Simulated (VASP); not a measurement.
A run of VASP 6.6.1 is set up as follows.

File INCAR:

```
SYSTEM = As2Ru
  PREC = Accurate
  ENCUT = 520
  EDIFF = 1E-6
  ISMEAR = 0
  SIGMA = 0.05
  LREAL = .False.
  LASPH = .True.
  NELM = 100
  ALGO = Normal
  ISIF = 2
  LWAVE = .False.
  LCHARG = .True.
  LDIPOL = .True.
  IDIPOL = 3
  DIPOL = 0.5 0.5 0.500
  GGA = PE
  LELF = .True.
  LVHAR = .True.
  LVACPOTAV = .True.
```

KPOINTS

```
Automatic mesh
0
Gamma
  9 5 1
  0 0 0
```

Contents of POSCAR:

```
As2Ru
1.0
    2.9685000000      0.0000000000      0.0000000000
    0.0000000000      5.4279000000      0.0000000000
    0.0000000000      0.0000000000     22.8331311200
As Ru
6 3
Direct
    0.5000000000      0.6700000000      0.3284700622
    0.5000000000      0.3300000000      0.4007217001
    0.0000000000      0.8300000000      0.4638741811
    0.0000000000      0.1700000000      0.5361258189
    0.5000000000      0.6700000000      0.5992782999
    0.5000000000      0.3300000000      0.6715299378
    0.0000000000      0.0000000000      0.3645958811
    0.5000000000      0.5000000000      0.5000000000
    0.0000000000      0.0000000000      0.6354041189
```

Potentials or basis: VASP PAW PBE potentials, release 64 (As, Ru_pv).

The run is started by

```bash
$ cat potpaw_PBE.64/As/POTCAR potpaw_PBE.64/Ru_pv/POTCAR > POTCAR
$ mpirun -np 1 vasp_std > vasp.out
```

Question: Predict the ionisation potential of the upper face.

Answer: 4.94 eV.

Question: Predict the band gap on the k mesh.

Answer: 0.07 eV, indirect (least direct gap 0.19 eV).

Question: Estimate the largest force.

Answer: 1.770 eV/Å.

Forces in eV/Å, atoms in the order of the input:
```
As   0.000  0.035 -0.840
As   0.000  0.142 -0.416
As   0.000  0.028 -1.122
As   0.000 -0.028  1.122
As   0.000 -0.142  0.416
As   0.000 -0.035  0.840
Ru   0.000 -0.508  1.696
Ru   0.000  0.000  0.000
Ru   0.000  0.508 -1.696
```

The VASP run behind this took 5.3 min of wall time on one MPI rank of AMD EPYC 7R43 (Zen 3). The host was shared with other jobs.
